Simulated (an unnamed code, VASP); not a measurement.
# WSe2: VASP beside the unnamed code, part 2 of 2

Wanted: the spread between two codes on one cell, functional and k mesh. Of the first pair: The structure shown is the start of the unnamed-code relaxation below; VASP solves that cell, so the two are compared at the walk's first step.

VASP 6.6.1 and the unnamed code.

So far. Step 6 (VASP: single point, PBE with D3(BJ), spin-orbit …): The run ends at a pressure of 0.40 GPa, with forces up to 0.041 eV/Å.

## 7. Comparison

What differs besides the data sets and the points named for the pairs above, as far as they apply: the data sets hold 92 valence electrons in the unnamed code (on its PAW fully relativistic soft_1 files) and 36 in VASP; the cutoff is 420 eV in the unnamed code and 600 eV in VASP. Total energies have different zeros and are not compared.

The two programs side by side:

```tsv
quantity	unnamed code	VASP	difference
pressure (GPa)	0.81	0.40	+0.41
gap on the k mesh (eV)	0.880	0.883	-0.003
```

The largest component of a force difference here is 41 meV/Å. A gap on the mesh is an upper bound, since the band edges may lie between its points.

## 8. The unnamed code: relaxation, PBE with D3(BJ), spin-orbit coupling

The two programs are compared at the cell with which this relaxation starts, whose forces are those of its first step. The cell compared in this pair holds 120.79 Å³, against 117.22 Å³ for the pair before.

The structure compared here is the start of the unnamed-code relaxation; VASP solves that cell, so the two are compared at the walk's first step.

Input file input.yaml:

```yaml
crystal:
  lattice:
    - [3.2949057018, 0.0, 0.0]
    - [-1.6474528509, 2.8534720409, 0.0]
    - [0.0, 0.0, 12.8474069679]
  atoms:
    - { symbol: W, position: [0.3333333333, 0.6666666667, 0.25] }
    - { symbol: W, position: [0.6666666667, 0.3333333333, 0.75] }
    - { symbol: Se, position: [0.3333333333, 0.6666666667, 0.618188907] }
    - { symbol: Se, position: [0.6666666667, 0.3333333333, 0.118188907] }
    - { symbol: Se, position: [0.3333333333, 0.6666666667, 0.881811093] }
    - { symbol: Se, position: [0.6666666667, 0.3333333333, 0.381811093] }
kpoints:
  mp_grid: { grid: [9, 9, 2] }
hamiltonian:
  xc: pbe
  dispersion: d3bj
  pseudopotentials: { kind: paw_fr, paw: { folder: soft_1 } }
scf:
  occupations: { method: fixed }
output:
  forces: true
  stress: true
  eigenvalues: true
magnetization:
  noncollinear: true
  spin_orbit: true
relax:
  adjacent_minimum: "off"
  f_tol: 0.001
  max_steps: 60
  cell: { stress_tol: 0.01, fix: [volume] }
```

Launch:

```
$ dft run input.yaml --threads 4 --pin off --max-ram 8192MiB --backend cpu --events-out ev --progress --plain --runs-dir out
```

Numbers of over 12 decimals in the logs are rounded to 6 here.

The program printed:

```text
[...]
Crystal: 6 atoms, lattice volume = 120.790 Å³
Basis set: ecut = 420 eV, 2383 PW (Γ), exchange–correlation on 48×48×180 points (8 copies of the dense FFT grid, shifted against one another)
Bands: 112, of which v1, the nominal top of the filled ones, is band 92 counted from 1 (91 counted from 0)
Symmetry: 24 space group operations + 24 with time reversal
[...]
k-points: 24 of 162
Projection manifold: j_resolved (fully-relativistic pseudo-atomic orbitals)
[...]
--- Relaxed structure (5 steps of the walk, 4 accepted, 1 SCFs on fresh bases) ---
[...]
cell:  # Å, volume = 120.7903 Å³
    - [3.286536, 0, 0]
    - [-1.643268, 2.846224, 0]
    - [0, 0, 12.912923]
  atoms:
    - { symbol: W, position: [0.333333, 0.666667, 0.250000] }
    - { symbol: W, position: [0.666667, 0.333333, 0.75] }
    - { symbol: Se, position: [0.333333, 0.666667, 0.619590] }
    - { symbol: Se, position: [0.666667, 0.333333, 0.119590] }
    - { symbol: Se, position: [0.333333, 0.666667, 0.880410] }
    - { symbol: Se, position: [0.666667, 0.333333, 0.380410] }
```

Elapsed: 95 s, on 4 threads of Arm Neoverse V2, shared host; peak memory 1.4 GiB.

## 9. VASP: single point, PBE with D3(BJ), spin-orbit coupling, start cell, pair 3

The same cell, functional and mesh now go to VASP, with its own data sets.

Input file INCAR:

```
SYSTEM = WSe2
PREC = Accurate
ENCUT = 520
EDIFF = 1E-06
NELM = 200
ISMEAR = 0
SIGMA = 0.01
LREAL = .FALSE.
ALGO = Normal
GGA = PE
IVDW = 12
LNONCOLLINEAR = .TRUE.
MAGMOM = 0 0 0 0 0 0 0 0 0 0 0 0 0 0 0 0 0 0
NBANDS = 48
GGA_COMPAT = .FALSE.
LASPH = .TRUE.
LSORBIT = .TRUE.
LMAXMIX = 4
LORBIT = 11
LWAVE = .FALSE.
LCHARG = .FALSE.
ISIF = 2
EFERMI = MIDGAP
KPAR = 2
```

Input file POSCAR:

```
WSe2
1.0
    3.2949060000      0.0000000000      0.0000000000
   -1.6474530000      2.8534720000      0.0000000000
    0.0000000000      0.0000000000     12.8474070000
W Se
2 4
Direct
    0.3333333917      0.6666667835      0.2500000195
    0.6666666083      0.3333332165      0.7499999805
    0.3333333917      0.6666667835      0.6181888688
    0.6666666083      0.3333332165      0.1181889077
    0.3333333917      0.6666667835      0.8818110923
    0.6666666083      0.3333332165      0.3818110534
```

Input file KPOINTS:

```
Automatic mesh
0
Gamma
9 9 2
0 0 0
```

PAW data sets: W and Se (PBE family, release 64).

Launch:

```
$ mpirun -np 2 vasp_ncl
```

The program printed:

```text
[... set-up lines as in an earlier step ...]
 entering main loop
       N       E                     dE             d eps       ncg     rms          rms(c)
DAV:   1     0.191669027885E+03    0.19167E+03   -0.15453E+04  2304   0.131E+03
DAV:   2    -0.268670010423E+02   -0.21854E+03   -0.20830E+03  2976   0.272E+02
DAV:   3    -0.450885327558E+02   -0.18222E+02   -0.17953E+02  2880   0.770E+01
DAV:   4    -0.456486097353E+02   -0.56008E+00   -0.55615E+00  3296   0.136E+01
[...]
DAV:  13    -0.436337931574E+02   -0.18493E-04   -0.26619E-05  2928   0.275E-02    0.401E-02
DAV:  14    -0.436337966332E+02   -0.34758E-05   -0.42046E-06  2816   0.109E-02    0.185E-02
DAV:  15    -0.436337974664E+02   -0.83313E-06   -0.37838E-06  2816   0.954E-03
   1 F= -.46444984E+02 E0= -.46444984E+02  d E =0.000000E+00  mag=    -0.0000     0.0000     0.0000
```

OUTCAR, selected parts (step 9):

```text
 Edisp (eV)   -2.81119

  Total      -1.78297    -1.78297    -2.10295    -0.00000    -0.00000     0.00000
  in kB     -23.64956   -23.64955   -27.89381    -0.00000    -0.00000     0.00000
  external pressure =      -25.06 kB  Pullay stress =        0.00 kB

 POSITION                                       TOTAL-FORCE (eV/Angst)
 -----------------------------------------------------------------------------------
     -0.00000      1.90232      3.21185        -0.000000     -0.000000      0.000000
      1.64745      0.95116      9.63555        -0.000000     -0.000000      0.000000
     -0.00000      1.90232      7.94212         0.000000     -0.000000      0.281279
      1.64745      0.95116      1.51842         0.000000      0.000000      0.281279
     -0.00000      1.90232     11.32899         0.000000     -0.000000     -0.281279
      1.64745      0.95116      4.90528        -0.000000      0.000000     -0.281279
 -----------------------------------------------------------------------------------
    total drift:                               -0.000076      0.000049      0.000216

  FREE ENERGIE OF THE ION-ELECTRON SYSTEM (eV)
  ---------------------------------------------------
  free  energy   TOTEN  =       -46.4449840795 eV

  energy  without entropy=      -46.4449840795  energy(sigma->0) =      -46.44498408

 magnetization (x)
# of ion       s       p       d       tot
------------------------------------------
    1        0.000  -0.000   0.000   0.000
    2        0.000  -0.000   0.000   0.000
    3        0.000   0.000  -0.000  -0.000
    4       -0.000   0.000   0.000   0.000
    5       -0.000  -0.000   0.000  -0.000
    6        0.000   0.000  -0.000  -0.000
--------------------------------------------------
tot          0.000  -0.000   0.000   0.000

 magnetization (y)
# of ion       s       p       d       tot
------------------------------------------
    1        0.000   0.000   0.000   0.000
    2        0.000   0.000  -0.000  -0.000
    3       -0.000   0.000   0.000   0.000
    4        0.000   0.000  -0.000   0.000
    5        0.000   0.000  -0.000   0.000
    6       -0.000   0.000   0.000   0.000
--------------------------------------------------
tot         -0.000   0.000   0.000   0.000

[... 2 parts as in an earlier step ...]

[... 2 further parts left out ...]
[key lines of the parts left out:]
E-fermi :   5.8935
```

The run ends at a pressure of -2.51 GPa, with forces up to 0.28 eV/Å.

## 10. Comparison

What differs besides the data sets and the points named for the pairs above, as far as they apply: the data sets hold 92 valence electrons in the unnamed code (on its PAW fully relativistic soft_1 files) and 36 in VASP. Total energies have different zeros and are not compared.

Forces (eV/Å; atoms numbered as in POSCAR):

```tsv
atom	unnamed code x, y, z	VASP x, y, z
W1	0.000, 0.000, 0.000	0.000, 0.000, 0.000
W2	0.000, 0.000, 0.000	0.000, 0.000, 0.000
Se3	0.000, 0.000, 0.234	0.000, 0.000, 0.281
Se4	0.000, 0.000, 0.234	0.000, 0.000, 0.281
Se5	0.000, 0.000, -0.234	0.000, 0.000, -0.281
Se6	0.000, 0.000, -0.234	0.000, 0.000, -0.281
```

The forces differ by 22 meV/Å r.m.s., which is 16.9 % of the r.m.s. force of 0.133 eV/Å (both taken over all components).

## 11. What came out

| Property | Result |
| --- | --- |
| r.m.s. force difference (single point, PBE with D3(BJ), spin-orbit coupling, start cell, pair 1) | 18 meV/Å |
| r.m.s. force difference (single point, PBE with D3(BJ), spin-orbit coupling, cell relaxed in part, pair 2) | 19 meV/Å |
| r.m.s. force difference (single point, PBE with D3(BJ), spin-orbit coupling, start cell, pair 3) | 22 meV/Å |

The r.m.s. force difference is 22 meV/Å (single point, PBE with D3(BJ), spin-orbit coupling, start cell, pair 3), beyond the 12 meV/Å picked in this series as the mark of a large difference. The data sets hold unlike numbers of valence electrons (92 in the unnamed code and 36 in VASP), so part of the differences may come from the potentials. What causes the difference of the single point, PBE with D3(BJ), spin-orbit coupling, start cell, pair 1 pair stays open here. What causes the difference of the single point, PBE with D3(BJ), spin-orbit coupling, cell relaxed in part, pair 2 pair stays open here. What causes the difference of the single point, PBE with D3(BJ), spin-orbit coupling, start cell, pair 3 pair stays open here. 1 further pair of this series is not shown here. How closely two codes agree says nothing of how well the functional describes the real material.

[Lines on the potential files, build, host, timing and source positions are cut from VASP's logs without a mark.]

[Logs are printed without paths, hosts, clocks, repeated set-up lines and the standing remarks that a program may print on its own settings, such as how far it seeks lower states.]

[Hosts, paths, dates, database ids (printed as entryN), source tags and the programs' standing remarks are cut or masked in the printed files.]

[VASP runs that did not converge can be left out without a line of their own.]
